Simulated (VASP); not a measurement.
# SrTl (Pm-3m) in VASP: a series of runs

One crystal, SrTl, is run at these levels: PBE; tasks: single point.

All numbers are computed with VASP 6.6.1; they aren't measurements. Logs are shortened: lines on timing, memory, paths and dates and some standing lists are left out, and cuts for length are marked.

## Step 1: The crystal as given

It takes space group Pm-3m (No. 221, cubic). The conventional cell has a = 4.072 Å, b = 4.072 Å, c = 4.072 Å, α = 90.00°, β = 90.00°, γ = 90.00°. Around Tl (site symmetry m-3m) lie 8 Sr at 3.53 Å. Around Sr (site symmetry m-3m) lie 8 Tl at 3.53 Å.

## Step 2: Single point, PBE

INCAR reads:

```
SYSTEM = SrTl
PREC = Accurate
ENCUT = 520
EDIFF = 1E-7
ISMEAR = 1
SIGMA = 0.05
LREAL = .False.
LASPH = .True.
NELM = 100
ALGO = Fast
ISIF = 2
LWAVE = .False.
LCHARG = .False.
GGA = PE
NBANDS = 18
```

KPOINTS reads:

```
regular mesh
0
Gamma
  12 12 12
  0 0 0
```

POSCAR reads:

```
SrTl
1.0
    4.0719233885      0.0000000000      0.0000000000
    0.0000000000      4.0719233885      0.0000000000
    0.0000000000      0.0000000000      4.0719233885
Tl Sr
1 1
Direct
    0.5000000000      0.5000000000      0.5000000000
    0.0000000000      0.0000000000      0.0000000000
```

Potentials or basis: VASP PAW PBE potentials, release 64 (Tl_d, Sr_sv).

Started as:

```bash
$ cat potpaw_PBE.64/Tl_d/POTCAR potpaw_PBE.64/Sr_sv/POTCAR > POTCAR
$ mpirun -np 1 vasp_std > vasp.out
```

OUTCAR:

```text
SYSTEM = SrTl
   PREC = Accurate
   ENCUT = 520
   EDIFF = 1E-7
   ISMEAR = 1
   LREAL = .False.
   LASPH = .True.
   NELM = 100
   ISIF = 2
   GGA = PE

 ion  position               nearest neighbor table
   1  0.500  0.500  0.500-   2 3.53   2 3.53   2 3.53   2 3.53   2 3.53   2 3.53   2 3.53   2 3.53

   2  0.000  0.000  0.000-   1 3.53   1 3.53   1 3.53   1 3.53   1 3.53   1 3.53   1 3.53   1 3.53

  LATTYP: Found a simple cubic cell.
 ALAT       =     4.0719233885

  Lattice vectors:

 A1 = (   4.0719233885,   0.0000000000,   0.0000000000)
 A2 = (   0.0000000000,   4.0719233885,   0.0000000000)
 A3 = (   0.0000000000,   0.0000000000,   4.0719233885)

Analysis of symmetry for initial positions (statically):
=====================================================================
 Subroutine PRICEL returns:
 Original cell was already a primitive cell.

 Routine SETGRP: Setting up the symmetry group for a
 simple cubic supercell.

 Subroutine GETGRP returns: Found 48 space group operations
 (whereof 48 operations were pure point group operations)
 out of a pool of 48 trial point group operations.

The static configuration has the point symmetry O_h .

Analysis of symmetry for dynamics (positions and initial velocities):
=====================================================================
 Subroutine PRICEL returns:
 Original cell was already a primitive cell.

 Routine SETGRP: Setting up the symmetry group for a
 simple cubic supercell.

 Subroutine GETGRP returns: Found 48 space group operations
 (whereof 48 operations were pure point group operations)
 out of a pool of 48 trial point group operations.

The dynamic configuration has the point symmetry O_h .

 Subroutine INISYM returns: Found 48 space group operations
 (whereof 48 operations are pure point group operations),
 and found     1 'primitive' translations

----------------------------------------------------------------------------------------

                                     Primitive cell

  volume of cell :      67.5148

  direct lattice vectors                    reciprocal lattice vectors
     4.071923389  0.000000000  0.000000000     0.245584188  0.000000000  0.000000000
     0.000000000  4.071923389  0.000000000     0.000000000  0.245584188  0.000000000
     0.000000000  0.000000000  4.071923389     0.000000000  0.000000000  0.245584188

  length of vectors
     4.071923389  4.071923389  4.071923389     0.245584188  0.245584188  0.245584188

  position of ions in fractional coordinates (direct lattice)
     0.500000000  0.500000000  0.500000000
     0.000000000  0.000000000  0.000000000

  ion indices of the primitive-cell ions
   primitive index   ion index
                 1           1
                 2           2

----------------------------------------------------------------------------------------

 KPOINTS: regular mesh

Automatic generation of k-mesh.
 Grid dimensions read from file:
 generate k-points for:   12   12   12

 Generating k-lattice:

  Cartesian coordinates                     Fractional coordinates (reciprocal lattice)
     0.020465349  0.000000000  0.000000000     0.083333333  0.000000000  0.000000000
     0.000000000  0.020465349  0.000000000     0.000000000  0.083333333  0.000000000
     0.000000000  0.000000000  0.020465349     0.000000000  0.000000000  0.083333333

  Length of vectors
     0.020465349  0.020465349  0.020465349

  Shift w.r.t. Gamma in fractional coordinates (k-lattice)
     0.000000000  0.000000000  0.000000000

 Subroutine IBZKPT returns following result:
 ===========================================

 Found     84 irreducible k-points:

 Following reciprocal coordinates:
            Coordinates               Weight
  0.000000  0.000000  0.000000      1.000000
  0.083333  0.000000  0.000000      6.000000
  0.166667  0.000000  0.000000      6.000000
  0.250000  0.000000  0.000000      6.000000
  0.333333  0.000000  0.000000      6.000000
  0.416667  0.000000  0.000000      6.000000
[... 16 lines left out ...]
  0.333333  0.333333  0.000000     12.000000
  0.416667  0.333333  0.000000     24.000000
 [... further k-points ...]
   k-points           NKPTS =     84   k-points in BZ     NKDIM =     84   number of bands    NBANDS=     18
   number of dos      NEDOS =    301   number of ions     NIONS =      2
   total plane-waves  NPLWV =  27000
   dimension x,y,z NGX =    30 NGY =   30 NGZ =   30
   dimension x,y,z NGXF=    60 NGYF=   60 NGZF=   60
   ions per type =               1   1
   NGX,Y,Z   is equivalent  to a cutoff of  12.25, 12.25, 12.25 a.u.
   NGXF,Y,Z  is equivalent  to a cutoff of  24.50, 24.50, 24.50 a.u.
 SYSTEM =  SrTl
   PREC   = accura    normal or accurate (medium, high low for compatibility)
   ISTART =      0    job   : 0-new  1-cont  2-samecut
   ICHARG =      2    charge: 1-file 2-atom 10-const
   ISPIN  =      1    spin polarized calculation?
   LNONCOLLINEAR =      F non collinear calculations
   LSORBIT =      F    spin-orbit coupling
   LASPH  =      T    aspherical Exc in radial PAW
   ENCUT  =  520.0 eV  38.22 Ry    6.18 a.u.   7.57  7.57  7.57*2*pi/ulx,y,z
   NELM   =    100;   NELMIN=  2; NELMDL= -5     # of ELM steps
   EDIFF  = 0.1E-06   stopping-criterion for ELM
   LREAL  =      F    real-space projection
   EDIFFG = 0.1E-05   stopping-criterion for IOM
   NSW    =      0    number of steps for IOM
   IBRION =     -1    ionic relax: 0-MD 1-quasi-New 2-CG
   NFREE  =      0    steps in history (QN), initial steepest desc. (CG)
   ISIF   =      2    stress and relaxation
   ISYM   =      2    0-nonsym 1-usesym 2-fastsym
   POTIM  = 0.5000    time-step for ionic-motion
   TEBEG  =    0.0;   TEEND  =   0.0 temperature during run
   PSTRESS=    0.0 pullay stress
   NELECT =      23.0000    total number of electrons
   NUPDOWN=      -1.0000    fix difference up-down
   EMIN   =  10.00;   EMAX   =-10.00  energy-range for DOS
   EFERMI =   0.00;   METHOD = LEGACY
   ISMEAR =     1;   SIGMA  =   0.05  broadening in eV -4-tet -1-fermi 0-gaus
   EFERMI_NEDOS =   21; number of points for ismear=-14 and -15
   IALGO  =     68    algorithm
   IMIX   =      4    mixing-type and parameters
     AMIX     =   0.40;   BMIX     =  1.00
     AMIX_MAG =   1.60;   BMIX_MAG =  1.00
  volume/ion in A,a.u.               =      33.76       227.81
  Fermi-wavevector in a.u.,A,eV,Ry     =   1.143364  2.160645 17.786641  1.307281
  Thomas-Fermi vector in A             =   2.280059
   LORBIT       =      0    0 simple, 1 ext, 2 COOP (PROOUT), +10 PAW based schemes
   GGA     = PE    functional components
   LHFCALC =     F    Hartree Fock is set to
   AEXX    =    0.0000 exact exchange contribution
   IVDW    =     0    specifies the selected vdW correction
   LEPSILON=     F    determine dielectric tensor
   LRPA    =     F    only Hartree local field effects (RPA)
 non-spin polarized calculation
 RMM-DIIS sequential band-by-band and
 Methfessel and Paxton  Order N= 1 SIGMA  =   0.05
  energy-cutoff  :      520.00
  volume of cell :       67.51
 maximum number of plane-waves:      1856
   NGX = 15   NGY = 15   NGZ = 15

 number of electron      22.9999995 magnetization

 Free energy of the ion-electron system (eV)
  ---------------------------------------------------
  ext. energy  EPLUGINS =         0.00000000
  ---------------------------------------------------
  free energy    TOTEN  =        -4.71106404 eV

  energy without entropy =       -4.71154964  energy(sigma->0) =       -4.71122590

 E-fermi :   4.2768     XC(G=0):  -9.1831

 val. band max:        4.2474597791   @ k =   0.3333   0.3333   0.3333
 cond. band min:       4.3176772222   @ k =   0.1667   0.1667   0.0000
 fundamental gap:      0.0702174431
 Fermi energy:         4.2767859752

 k-point     1 :       0.0000    0.0000    0.0000
  band No.  band energies     occupation
      1     -31.6369      2.00000
      2     -13.5901      2.00000
      3     -13.5901      2.00000
      4     -13.5901      2.00000
      5      -7.1657      2.00000
      6      -7.1657      2.00000
[... 10 lines left out ...]
     17       9.2388      0.00000
     18       9.2388      0.00000

 k-point     2 :       0.0833    0.0000    0.0000
  band No.  band energies     occupation
      1     -31.6363      2.00000
      2     -13.6041      2.00000
      3     -13.5892      2.00000
      4     -13.5892      2.00000
      5      -7.1646      2.00000
      6      -7.1559      2.00000
[... 10 lines left out ...]
     17       9.2393      0.00000
     18       9.4040      0.00000

 k-point     3 :       0.1667    0.0000    0.0000
  band No.  band energies     occupation
      1     -31.6345      2.00000
      2     -13.6422      2.00000
      3     -13.5870      2.00000
      4     -13.5870      2.00000
      5      -7.1618      2.00000
      6      -7.1295      2.00000
[... 10 lines left out ...]
     17       9.8227      0.00000
     18       9.8546      0.00000

 k-point     4 :       0.2500    0.0000    0.0000
  band No.  band energies     occupation
      1     -31.6320      2.00000
      2     -13.6934      2.00000
      3     -13.5839      2.00000
      4     -13.5839      2.00000
      5      -7.1580      2.00000
      6      -7.0934      2.00000
[... 375 lines left out ...]
      4     -13.5665      2.00000
      5      -7.1276      2.00000
      6      -7.1123      2.00000
[... 10 lines left out ...]
     17       9.8353      0.00000
     18      10.5534      0.00000

 k-point    23 :       0.3333    0.3333    0.0000
  band No.  band energies     occupation
      1     -31.6226      2.00000
      2     -13.7234      2.00000
      3     -13.7123      2.00000
      4     -13.5658      2.00000
      5      -7.1321      2.00000
      6      -7.1070      2.00000
[... 10 lines left out ...]
     17       9.4332      0.00000
     18      10.7528      0.00000

 k-point    24 :       0.4167    0.3333    0.0000
  band No.  band energies     occupation
      1     -31.6209      2.00000
      2     -13.7507      2.00000
      3     -13.7112      2.00000
      4     -13.5621      2.00000
      5      -7.1450      2.00000
      6      -7.1025      2.00000
[... 10 lines left out ...]
     17       9.7526      0.00000
     18      10.3595      0.00000

 [... further k-points ...]

------------------------ aborting loop because EDIFF is reached ----------------------------------------

  FORCE on cell =-STRESS in cart. coord.  units (eV):
  Direction    XX          YY          ZZ          XY          YZ          ZX
  --------------------------------------------------------------------------------------
  -------------------------------------------------------------------------------------
  Total        0.3263796      0.3263796      0.3263796     -0.0000000     -0.0000000      0.0000000
  in kB        7.7452392      7.7452392      7.7452392     -0.0000000     -0.0000000      0.0000000
  external PRESSURE =       7.7452392 kB  Pullay stress =       0.0000000 kB

 VOLUME and BASIS-vectors are now :
 -----------------------------------------------------------------------------
  energy-cutoff  :      520.00
  volume of cell :       67.51
      direct lattice vectors                 reciprocal lattice vectors
     4.071923389  0.000000000  0.000000000     0.245584188  0.000000000  0.000000000
     0.000000000  4.071923389  0.000000000     0.000000000  0.245584188  0.000000000
     0.000000000  0.000000000  4.071923389     0.000000000  0.000000000  0.245584188

 POSITION                                       TOTAL-FORCE (eV/Angst)
 -----------------------------------------------------------------------------------
      2.03596      2.03596      2.03596         0.000000      0.000000      0.000000
      0.00000      0.00000      0.00000         0.000000      0.000000      0.000000
 -----------------------------------------------------------------------------------
    total drift:                                0.000000      0.000000      0.000000

  FREE ENERGIE OF THE ION-ELECTRON SYSTEM (eV)
  ---------------------------------------------------
  free  energy   TOTEN  =        -4.7110640350 eV

  energy  without entropy=       -4.7115496389  energy(sigma->0) =       -4.71122590
```

Wall time 68 s (1 thread of Intel Xeon Platinum 8375C at 2.90GHz (Ice Lake), shared host); peak memory 0.24 GiB.

Results:

| Item | Value |
| --- | --- |
| Free energy | -4.7111 eV |
| Pressure | 0.8 GPa |
| Band gap on the k mesh | none (metal or under the smearing width) |

Levels at points of the mesh, in eV from the Fermi level:
| k point | band 9 | band 10 | band 11 | band 12 | band 13 | band 14 | band 15 | band 16 |
| --- | --- | --- | --- | --- | --- | --- | --- | --- |
| (0.00, 0.00, 0.00) | -11.34 | -7.79 | 1.24 | 1.24 | 2.82 | 2.82 | 2.82 | 4.16 |
| (0.50, 0.00, 0.00) | -11.30 | -6.35 | -2.91 | 1.61 | 1.61 | 1.62 | 4.96 | 5.79 |
| (0.50, 0.50, 0.00) | -11.22 | -5.92 | -0.82 | -0.82 | 0.93 | 3.65 | 3.65 | 4.44 |
| (0.50, 0.50, 0.50) | -11.21 | -4.72 | -1.38 | -1.38 | -1.38 | 4.23 | 4.23 | 4.23 |

Spin-orbit coupling is left out, which matters for the levels of Tl.

## Step 3: Single point, PBE

This run uses another cell than the first one, of 32.77 Å³/atom, 0.971 times its volume.

INCAR reads:

```
SYSTEM = SrTl
PREC = Accurate
ENCUT = 520
EDIFF = 1E-6
ISMEAR = 1
SIGMA = 0.05
LREAL = .FALSE.
LASPH = .TRUE.
NELM = 100
ALGO = Normal
ISIF = 2
LWAVE = .FALSE.
LCHARG = .FALSE.
GGA = PE
NBANDS = 18
```

KPOINTS reads:

```
Automatic mesh
0
G
  12 12 12
  0 0 0
```

POSCAR reads:

```
SrTl
1.0
    4.0320000000      0.0000000000      0.0000000000
    0.0000000000      4.0320000000      0.0000000000
    0.0000000000      0.0000000000      4.0320000000
Tl Sr
1 1
Direct
    0.5000000000      0.5000000000      0.5000000000
    0.0000000000      0.0000000000      0.0000000000
```

Potentials or basis: VASP PAW PBE potentials, release 64 (Tl_d, Sr_sv).

Started as:

```bash
$ cat potpaw_PBE.64/Tl_d/POTCAR potpaw_PBE.64/Sr_sv/POTCAR > POTCAR
$ mpirun -np 1 vasp_std > vasp.out
```

Run time: 46 s. Hardware: 1 thread of Intel Xeon Platinum 8375C at 2.90GHz (Ice Lake), shared host; peak memory 0.24 GiB.

The run converged. Its results:

| Property | Result |
| --- | --- |
| Free energy | -4.6955 eV |
| Pressure | 1.7 GPa |
| Band gap on the k mesh | none (metal or under the smearing width) |

Levels at points of the mesh, in eV from the Fermi level:
```tsv
k point	band 8	band 9	band 10	band 11	band 12	band 13	band 14	band 15	band 16	band 17
(0.00, 0.00, 0.00)	-11.36	-11.36	-7.90	1.22	1.22	2.89	2.89	2.89	4.43	5.06
(0.50, 0.00, 0.00)	-11.35	-11.32	-6.38	-2.98	1.60	1.61	1.61	5.05	5.92	6.30
(0.50, 0.50, 0.00)	-11.40	-11.23	-5.97	-0.83	-0.83	0.96	3.71	3.71	4.59	4.78
(0.50, 0.50, 0.50)	-11.23	-11.23	-4.69	-1.45	-1.45	-1.45	4.38	4.38	4.38	6.38
```

Spin-orbit coupling is left out, which matters for the levels of Tl.
